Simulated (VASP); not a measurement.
# SnAs (Fm-3m) in VASP: further runs

Runs on SnAs. Level: PBEsol. Tasks: single point, relaxation of cell and atoms.

All numbers are computed with VASP 6.6.1; they aren't measurements. Logs are shortened: lines on timing, memory, paths and dates and some standing lists are left out, and cuts for length are marked.

### 1 The cell of the first run

Symmetry: Fm-3m, No. 225, cubic system. The conventional cell has a = 5.712 Å, b = 5.712 Å, c = 5.712 Å, α = 90.00°, β = 90.00°, γ = 90.00°. Within 3.8 Å of Sn (site symmetry m-3m) lie 6 As at 2.86 Å. As (site symmetry m-3m) has 6 Sn at 2.86 Å within 3.8 Å.

### 2 Single point, PBEsol

INCAR

```
PREC     = Accurate       # precision mode
ENCUT    = 500            # plane-wave cutoff, eV
EDIFF    = 1E-6           # SCF threshold, eV
ISMEAR   = 0              # smearing method
SIGMA    = 0.1            # smearing width, eV
LREAL    = False          # projectors in reciprocal space
LASPH    = True           # aspherical terms in the spheres
NELM     = 120            # most SCF steps
ALGO     = Normal         # electronic algorithm
ISIF     = 2              # what is computed and relaxed
LWAVE    = False          # write WAVECAR
LCHARG   = True           # write CHGCAR
GGA      = PS             # functional
LELF     = True           # ELF
LVHAR    = True         
NBANDS   = 16             # bands
GGA_COMPAT= False
```

KPOINTS

```
Automatic mesh
0
Gamma
  12 12 12
```

POSCAR

```
SnAs
1.0
    0.0000000000      2.8560705592      2.8560705592
    2.8560705592      0.0000000000      2.8560705592
    2.8560705592      2.8560705592      0.0000000000
Sn As
1 1
Direct
    0.0000000000      0.0000000000      0.0000000000
    0.5000000000      0.5000000000      0.5000000000
```

Potentials or basis: VASP PAW PBE potentials, release 64 (Sn_d, As).

Command:

```sh
$ cat potpaw_PBE.64/Sn_d/POTCAR potpaw_PBE.64/As/POTCAR > POTCAR
$ mpirun -np 1 vasp_std > vasp.out
```

OUTCAR:

```text
PREC = Accurate
   ENCUT = 500
   EDIFF = 1E-6
   ISMEAR = 0
   LREAL = False
   LASPH = True
   NELM = 120
   ISIF = 2
   GGA = PS

 ion  position               nearest neighbor table
   1  0.000  0.000  0.000-   2 2.86   2 2.86   2 2.86   2 2.86   2 2.86   2 2.86
   2  0.500  0.500  0.500-   1 2.86   1 2.86   1 2.86   1 2.86   1 2.86   1 2.86

  LATTYP: Found a face centered cubic cell.
 ALAT       =     5.7121411184

  Lattice vectors:

 A1 = (   0.0000000000,   2.8560705592,   2.8560705592)
 A2 = (   2.8560705592,   0.0000000000,   2.8560705592)
 A3 = (   2.8560705592,   2.8560705592,   0.0000000000)

Analysis of symmetry for initial positions (statically):
=====================================================================
 Subroutine PRICEL returns:
 Original cell was already a primitive cell.

 Routine SETGRP: Setting up the symmetry group for a
 face centered cubic supercell.

 Subroutine GETGRP returns: Found 48 space group operations
 (whereof 48 operations were pure point group operations)
 out of a pool of 48 trial point group operations.

The static configuration has the point symmetry O_h .

Analysis of symmetry for dynamics (positions and initial velocities):
=====================================================================
 Subroutine PRICEL returns:
 Original cell was already a primitive cell.

 Routine SETGRP: Setting up the symmetry group for a
 face centered cubic supercell.

 Subroutine GETGRP returns: Found 48 space group operations
 (whereof 48 operations were pure point group operations)
 out of a pool of 48 trial point group operations.

The dynamic configuration has the point symmetry O_h .

 Subroutine INISYM returns: Found 48 space group operations
 (whereof 48 operations are pure point group operations),
 and found     1 'primitive' translations

----------------------------------------------------------------------------------------

                                     Primitive cell

  volume of cell :      46.5947

  direct lattice vectors                    reciprocal lattice vectors
     0.000000000  2.856070559  2.856070559    -0.175065703  0.175065703  0.175065703
     2.856070559  0.000000000  2.856070559     0.175065703 -0.175065703  0.175065703
     2.856070559  2.856070559  0.000000000     0.175065703  0.175065703 -0.175065703

  length of vectors
     4.039093720  4.039093720  4.039093720     0.303222692  0.303222692  0.303222692

  position of ions in fractional coordinates (direct lattice)
     0.000000000  0.000000000  0.000000000
     0.500000000  0.500000000  0.500000000

  ion indices of the primitive-cell ions
   primitive index   ion index
                 1           1
                 2           2

----------------------------------------------------------------------------------------

 KPOINTS: Automatic mesh

Automatic generation of k-mesh.
 Grid dimensions read from file:
 generate k-points for:   12   12   12

 Generating k-lattice:

  Cartesian coordinates                     Fractional coordinates (reciprocal lattice)
    -0.014588809  0.014588809  0.014588809     0.083333333  0.000000000  0.000000000
     0.014588809 -0.014588809  0.014588809     0.000000000  0.083333333  0.000000000
     0.014588809  0.014588809 -0.014588809     0.000000000  0.000000000  0.083333333

  Length of vectors
     0.025268558  0.025268558  0.025268558

  Shift w.r.t. Gamma in fractional coordinates (k-lattice)
     0.000000000  0.000000000  0.000000000

 Subroutine IBZKPT returns following result:
 ===========================================

 Found     72 irreducible k-points:

 Following reciprocal coordinates:
            Coordinates               Weight
  0.000000  0.000000  0.000000      1.000000
  0.083333  0.000000  0.000000      8.000000
  0.166667  0.000000  0.000000      8.000000
  0.250000  0.000000  0.000000      8.000000
  0.333333  0.000000  0.000000      8.000000
  0.416667  0.000000  0.000000      8.000000
[... 16 lines left out ...]
  0.500000  0.166667  0.000000     24.000000
 -0.416667  0.166667  0.000000     24.000000
 [... further k-points ...]
   k-points           NKPTS =     72   k-points in BZ     NKDIM =     72   number of bands    NBANDS=     16
   number of dos      NEDOS =    301   number of ions     NIONS =      2
   total plane-waves  NPLWV =  27000
   dimension x,y,z NGX =    30 NGY =   30 NGZ =   30
   dimension x,y,z NGXF=    60 NGYF=   60 NGZF=   60
   ions per type =               1   1
   NGX,Y,Z   is equivalent  to a cutoff of  12.35, 12.35, 12.35 a.u.
   NGXF,Y,Z  is equivalent  to a cutoff of  24.70, 24.70, 24.70 a.u.
 SYSTEM =  unknown system
   PREC   = accura    normal or accurate (medium, high low for compatibility)
   ISTART =      0    job   : 0-new  1-cont  2-samecut
   ICHARG =      2    charge: 1-file 2-atom 10-const
   ISPIN  =      1    spin polarized calculation?
   LNONCOLLINEAR =      F non collinear calculations
   LSORBIT =      F    spin-orbit coupling
   LASPH  =      T    aspherical Exc in radial PAW
   ENCUT  =  500.0 eV  36.75 Ry    6.06 a.u.   7.36  7.36  7.36*2*pi/ulx,y,z
   NELM   =    120;   NELMIN=  2; NELMDL= -5     # of ELM steps
   EDIFF  = 0.1E-05   stopping-criterion for ELM
   LREAL  =      F    real-space projection
   EDIFFG = 0.1E-04   stopping-criterion for IOM
   NSW    =      0    number of steps for IOM
   IBRION =     -1    ionic relax: 0-MD 1-quasi-New 2-CG
   NFREE  =      0    steps in history (QN), initial steepest desc. (CG)
   ISIF   =      2    stress and relaxation
   ISYM   =      2    0-nonsym 1-usesym 2-fastsym
   POTIM  = 0.5000    time-step for ionic-motion
   TEBEG  =    0.0;   TEEND  =   0.0 temperature during run
   PSTRESS=    0.0 pullay stress
   NELECT =      19.0000    total number of electrons
   NUPDOWN=      -1.0000    fix difference up-down
   EMIN   =  10.00;   EMAX   =-10.00  energy-range for DOS
   EFERMI =   0.00;   METHOD = LEGACY
   ISMEAR =     0;   SIGMA  =   0.10  broadening in eV -4-tet -1-fermi 0-gaus
   EFERMI_NEDOS =   21; number of points for ismear=-14 and -15
   IALGO  =     38    algorithm
   IMIX   =      4    mixing-type and parameters
     AMIX     =   0.40;   BMIX     =  1.00
     AMIX_MAG =   1.60;   BMIX_MAG =  1.00
  volume/ion in A,a.u.               =      23.30       157.22
  Fermi-wavevector in a.u.,A,eV,Ry     =   1.213986  2.294101 20.051758  1.473763
  Thomas-Fermi vector in A             =   2.349421
   LORBIT       =      0    0 simple, 1 ext, 2 COOP (PROOUT), +10 PAW based schemes
   GGA     = PS    functional components
   LHFCALC =     F    Hartree Fock is set to
   AEXX    =    0.0000 exact exchange contribution
   IVDW    =     0    specifies the selected vdW correction
   LEPSILON=     F    determine dielectric tensor
   LRPA    =     F    only Hartree local field effects (RPA)
 non-spin polarized calculation
 Gauss-broadening in eV      SIGMA  =   0.10
  energy-cutoff  :      500.00
  volume of cell :       46.59
 maximum number of plane-waves:      1243
 NGX is ok and might be reduce to    30
   NGX = 15   NGY = 15   NGZ = 15

 number of electron      18.9999991 magnetization

 Free energy of the ion-electron system (eV)
  ---------------------------------------------------
  ext. energy  EPLUGINS =         0.00000000
  ---------------------------------------------------
  free energy    TOTEN  =        -9.55155024 eV

  energy without entropy =       -9.54962631  energy(sigma->0) =       -9.55058827

 E-fermi :   7.0223     XC(G=0): -10.4910

 val. band max:        6.9837039140   @ k =  -0.4167   0.2500   0.0833
 cond. band min:       7.1175671072   @ k =   0.2500   0.1667   0.0000
 fundamental gap:      0.1338631933
 Fermi energy:         7.0223234136

 k-point     1 :       0.0000    0.0000    0.0000
  band No.  band energies     occupation
      1     -14.4751      2.00000
      2     -14.4751      2.00000
      3     -14.4637      2.00000
      4     -14.4637      2.00000
      5     -14.4637      2.00000
      6      -6.2501      2.00000
[... 8 lines left out ...]
     15      12.9829      0.00000
     16      12.9829      0.00000

 k-point     2 :       0.0833    0.0000    0.0000
  band No.  band energies     occupation
      1     -14.4757      2.00000
      2     -14.4757      2.00000
      3     -14.4634      2.00000
      4     -14.4624      2.00000
      5     -14.4624      2.00000
      6      -6.1662      2.00000
[... 8 lines left out ...]
     15      13.2007      0.00000
     16      13.2007      0.00000

 k-point     3 :       0.1667    0.0000    0.0000
  band No.  band energies     occupation
      1     -14.4782      2.00000
      2     -14.4782      2.00000
      3     -14.4628      2.00000
      4     -14.4585      2.00000
      5     -14.4585      2.00000
      6      -5.9171      2.00000
[... 8 lines left out ...]
     15      13.7254      0.00000
     16      13.7254      0.00000

 k-point     4 :       0.2500    0.0000    0.0000
  band No.  band energies     occupation
      1     -14.4820      2.00000
      2     -14.4820      2.00000
      3     -14.4620      2.00000
      4     -14.4526      2.00000
      5     -14.4526      2.00000
      6      -5.5140      2.00000
[... 8 lines left out ...]
     15      14.5423      0.00000
     16      14.5423      0.00000

 k-point     5 :       0.3333    0.0000    0.0000
  band No.  band energies     occupation
      1     -14.4860      2.00000
      2     -14.4860      2.00000
      3     -14.4612      2.00000
      4     -14.4465      2.00000
      5     -14.4465      2.00000
      6      -4.9872      2.00000
[... 8 lines left out ...]
     15      15.6218      0.00000
     16      15.6218      0.00000

 k-point     6 :       0.4167    0.0000    0.0000
  band No.  band energies     occupation
      1     -14.4890      2.00000
      2     -14.4890      2.00000
      3     -14.4607      2.00000
      4     -14.4420      2.00000
      5     -14.4420      2.00000
      6      -4.4297      2.00000
[... 8 lines left out ...]
     15      16.9080      0.00000
     16      16.9080      0.00000

 k-point     7 :       0.5000    0.0000    0.0000
  band No.  band energies     occupation
      1     -14.4901      2.00000
      2     -14.4901      2.00000
      3     -14.4605      2.00000
      4     -14.4404      2.00000
      5     -14.4403      2.00000
      6      -4.1374      2.00000
[... 8 lines left out ...]
     15      17.9526      0.00000
     16      17.9526      0.00000

 k-point     8 :       0.0833    0.0833    0.0000
  band No.  band energies     occupation
      1     -14.4777      2.00000
      2     -14.4740      2.00000
      3     -14.4646      2.00000
      4     -14.4615      2.00000
      5     -14.4615      2.00000
      6      -6.1381      2.00000
[... 8 lines left out ...]
     15      13.6630      0.00000
     16      13.6630      0.00000

 k-point     9 :       0.1667    0.0833    0.0000
  band No.  band energies     occupation
      1     -14.4809      2.00000
      2     -14.4744      2.00000
      3     -14.4648      2.00000
      4     -14.4587      2.00000
      5     -14.4579      2.00000
      6      -5.9438      2.00000
[... 8 lines left out ...]
     15      14.0849      0.00000
     16      14.2291      0.00000
[... 172 lines left out ...]
 k-point    19 :       0.1667    0.1667    0.0000
  band No.  band energies     occupation
      1     -14.4856      2.00000
      2     -14.4714      2.00000
      3     -14.4671      2.00000
      4     -14.4555      2.00000
      5     -14.4555      2.00000
      6      -5.8052      2.00000
[... 8 lines left out ...]
     15      15.0317      0.00000
     16      15.0317      0.00000

 k-point    20 :       0.2500    0.1667    0.0000
  band No.  band energies     occupation
      1     -14.4908      2.00000
      2     -14.4715      2.00000
      3     -14.4676      2.00000
      4     -14.4516      2.00000
      5     -14.4504      2.00000
      6      -5.5075      2.00000
[... 8 lines left out ...]
     15      15.6523      0.00000
     16      15.7658      0.00000

 k-point    21 :       0.3333    0.1667    0.0000
  band No.  band energies     occupation
      1     -14.4952      2.00000
      2     -14.4742      2.00000
      3     -14.4661      2.00000
      4     -14.4480      2.00000
      5     -14.4445      2.00000
      6      -5.0688      2.00000
[... 8 lines left out ...]
     15      16.3768      0.00000
     16      16.7216      0.00000

 k-point    22 :       0.4167    0.1667    0.0000
  band No.  band energies     occupation
      1     -14.4978      2.00000
      2     -14.4782      2.00000
      3     -14.4628      2.00000
      4     -14.4457      2.00000
      5     -14.4400      2.00000
      6      -4.5371      2.00000
[... 8 lines left out ...]
     15      17.4279      0.00000
     16      17.9020      0.00000

 k-point    23 :       0.5000    0.1667    0.0000
  band No.  band energies     occupation
      1     -14.4980      2.00000
      2     -14.4820      2.00000
      3     -14.4591      2.00000
      4     -14.4446      2.00000
      5     -14.4384      2.00000
      6      -4.0536      2.00000
[... 8 lines left out ...]
     15      17.6222      0.00000
     16      18.1205      0.00000

 k-point    24 :      -0.4167    0.1667    0.0000
  band No.  band energies     occupation
      1     -14.4956      2.00000
      2     -14.4847      2.00000
      3     -14.4568      2.00000
      4     -14.4445      2.00000
      5     -14.4401      2.00000
      6      -3.9588      2.00000
[... 8 lines left out ...]
     15      16.3809      0.00000
     16      16.7071      0.00000

 [... further k-points ...]
[... 5 lines left out ...]
  --------------------------------------------------------------------------------------
  -------------------------------------------------------------------------------------
  Total        0.0239881      0.0239881      0.0239881     -0.0000000     -0.0000000      0.0000000
  in kB        0.8248393      0.8248393      0.8248393     -0.0000000     -0.0000000      0.0000000
  external PRESSURE =       0.8248393 kB  Pullay stress =       0.0000000 kB

 VOLUME and BASIS-vectors are now :
 -----------------------------------------------------------------------------
  energy-cutoff  :      500.00
  volume of cell :       46.59
      direct lattice vectors                 reciprocal lattice vectors
     0.000000000  2.856070559  2.856070559    -0.175065703  0.175065703  0.175065703
     2.856070559  0.000000000  2.856070559     0.175065703 -0.175065703  0.175065703
     2.856070559  2.856070559  0.000000000     0.175065703  0.175065703 -0.175065703

 POSITION                                       TOTAL-FORCE (eV/Angst)
 -----------------------------------------------------------------------------------
      0.00000      0.00000      0.00000         0.000000      0.000000      0.000000
      2.85607      2.85607      2.85607         0.000000      0.000000      0.000000
 -----------------------------------------------------------------------------------
    total drift:                               -0.000000      0.000000      0.000000

  FREE ENERGIE OF THE ION-ELECTRON SYSTEM (eV)
  ---------------------------------------------------
  free  energy   TOTEN  =        -9.5515502405 eV

  energy  without entropy=       -9.5496263056  energy(sigma->0) =       -9.55058827
```

Wall time 54 s (1 thread of Intel Xeon 8481C, shared host); peak memory 0.2 GiB.

What came out:

| Property | Result |
| --- | --- |
| Free energy | -9.5516 eV |
| Pressure | 0.1 GPa |
| Band gap on the k mesh | zero (an odd number of electrons rules out a gap without spin polarisation) |

Caveat: the PAW data sets were made with another functional, which shifts forces and pressure a little; spin-orbit coupling is left out, which moves the levels of the heavy elements; an odd number of electrons without spin polarisation forces a metal; a magnetic or distorted state may lie lower.

### 3 Relaxation of cell and atoms, PBEsol

This run uses another cell than the first one, of 24.42 Å³/atom.

INCAR

```
PREC = Accurate
ENCUT = 500
EDIFF = 1E-7
ISMEAR = 0
SIGMA = 0.1
LREAL = F
LASPH = T
NELM = 120
ALGO = Normal
ISIF = 3
LWAVE = F
LCHARG = F
GGA = PS
IBRION = 2
NSW = 70
EDIFFG = -0.005
GGA_COMPAT = F
NELMIN = 4
```

KPOINTS

```
regular mesh
0
Gamma
  12 12 12
```

POSCAR

```
SnAs
1.0
    0.0000000000      2.9012385301      2.9012385301
    2.9012385301      0.0000000000      2.9012385301
    2.9012385301      2.9012385301      0.0000000000
Sn As
1 1
Direct
    0.0000000000      0.0000000000      0.0000000000
    0.5000000000      0.5000000000      0.5000000000
```

Potentials or basis: VASP PAW PBE potentials, release 64 (Sn_d, As).

Command:

```sh
$ cat potpaw_PBE.64/Sn_d/POTCAR potpaw_PBE.64/As/POTCAR > POTCAR
$ mpirun -np 1 vasp_std > vasp.out
```

Wall time 93 s (1 thread of Intel Xeon 8481C, shared host); peak memory 0.21 GiB.

It converged, with:

```yaml
Free_energy: -9.5522 eV
Relaxed_volume: 23.33 Å³/atom
Relaxed_cell: a = 4.041 Å, b = 4.041 Å, c = 4.041 Å, α = 60.00°, β = 60.00°, γ = 60.00°
Space_group_after_relaxing_to_0.1_Å: Fm-3m (No. 225)
Energy_gained_by_relaxing: 10.7 meV/atom
Ionic_steps: 3
Pressure_after_relaxing: 0.0 GPa
Band_gap_on_the_k_mesh: zero (an odd number of electrons rules out a gap without spin polarisation)
```

The path:
| step | energy change (eV) | largest force (eV/Å) | pressure (GPa) | volume (Å³) |
| --- | --- | --- | --- | --- |
| 1 | 0.0000 | 0.0000 | -3.01 | 48.84 |
| 2 | -0.0163 | 0.0000 | 1.67 | 45.67 |
| 3 | -0.0214 | 0.0000 | 0.00 | 46.66 |

Final structure:
```cif
data_structure
_symmetry_space_group_name_H-M 'P 1'
_symmetry_Int_Tables_number 1
_cell_length_a 4.0410
_cell_length_b 4.0410
_cell_length_c 4.0410
_cell_angle_alpha 60.000
_cell_angle_beta 60.000
_cell_angle_gamma 60.000
_cell_volume 46.66
loop_
_atom_site_label
_atom_site_type_symbol
_atom_site_fract_x
_atom_site_fract_y
_atom_site_fract_z
_atom_site_occupancy
Sn1 Sn 0.00000 0.00000 0.00000 1
As1 As 0.50000 0.50000 0.50000 1
```

Levels at points of the mesh, in eV from the Fermi level:
| k point | band 8 | band 9 | band 10 | band 11 | band 12 | band 13 |
| --- | --- | --- | --- | --- | --- | --- |
| (0.00, 0.00, 0.00) | -1.13 | -1.13 | -1.13 | 5.45 | 5.45 | 5.45 |
| (0.50, 0.00, 0.00) | -0.65 | -0.65 | 0.80 | 1.31 | 1.31 | 2.36 |
| (0.50, 0.50, 0.00) | -5.59 | -3.36 | -3.36 | 2.63 | 7.52 | 7.52 |

Caveat: the PAW data sets were made with another functional, which shifts forces and pressure a little; spin-orbit coupling is left out, which moves the levels of the heavy elements; an odd number of electrons without spin polarisation forces a metal; a magnetic or distorted state may lie lower.

The gap in the log of VASP goes by the Fermi energy; the results here count the filled bands.